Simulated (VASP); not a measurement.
HCl (strained database structure): one PBE single-point calculation in two programs

```xyz
2
Lattice="-2.0314 2.0326 2.7238 2.0314 -2.0326 2.7238 2.0314 2.0326 -2.7238" Properties=species:S:1:pos:R:3 pbc="T T T"
H     0.0000    0.0000    3.9004
Cl    0.0000    0.0000    5.1864
```

The two codes use different PAW datasets and cutoffs. VASP's cell holds 8 valence electrons and the unnamed code's 8. The unnamed code's stress includes a Pulay correction; VASP's doesn't.

Cutoffs: 520 eV in VASP, 420 eV in the unnamed code. k meshes: 10×10×10 and 10×10×10.

```csv
,VASP,unnamed code
gap between bands v and c,5.32 eV,5.29 eV
least direct gap,5.32 eV,5.29 eV
pressure,0.4 GPa,0.7 GPa
largest force,0.11 eV/Å,0.24 eV/Å
```

Band v is the last that the valence electrons fill when counted band by band, and c is the next. Levels in eV from the top of v, the unnamed code:

| point | v−1 | v | c | c+1 |
| --- | --- | --- | --- | --- |
| Γ | 0.00 | 0.00 | 5.29 | 10.09 |
| X | -0.60 | -0.60 | 5.99 | 9.87 |
| F_2 | -0.85 | -0.51 | 6.37 | 10.21 |
| Σ_0 | -0.85 | -0.51 | 6.37 | 10.21 |
| Y_0 | -0.85 | -0.50 | 6.37 | 10.21 |
| U_0 | -0.85 | -0.50 | 6.37 | 10.21 |
| R | -0.86 | -0.23 | 7.34 | 9.10 |
| W | -0.91 | -0.91 | 7.60 | 9.90 |

VASP:

| point | v−1 | v | c | c+1 |
| --- | --- | --- | --- | --- |
| Γ | 0.00 | 0.00 | 5.32 | 10.20 |
| X | -0.60 | -0.60 | 6.03 | 9.94 |
| F_2 | -0.85 | -0.50 | 6.42 | 10.27 |
| Σ_0 | -0.85 | -0.50 | 6.42 | 10.27 |
| Y_0 | -0.85 | -0.50 | 6.42 | 10.27 |
| U_0 | -0.85 | -0.50 | 6.42 | 10.27 |
| R | -0.86 | -0.23 | 7.40 | 9.16 |
| W | -0.91 | -0.91 | 7.66 | 9.98 |

Forces (eV/Å), VASP:

```json
{"atom": "H", "Fx": "0.000", "Fy": "0.000", "Fz": "-0.110"}
{"atom": "Cl", "Fx": "0.000", "Fy": "0.000", "Fz": "0.110"}
```

unnamed code:

| atom | Fx | Fy | Fz |
| --- | --- | --- | --- |
| H | 0.000 | 0.000 | -0.235 |
| Cl | 0.000 | 0.000 | 0.235 |

Timing: the PBE single point behind this (2 atoms in its input) took 72 s (wall time) on one MPI rank of Intel Xeon Platinum 8488C. The command was `mpirun -np 1 vasp_std`. The host was shared with other jobs.
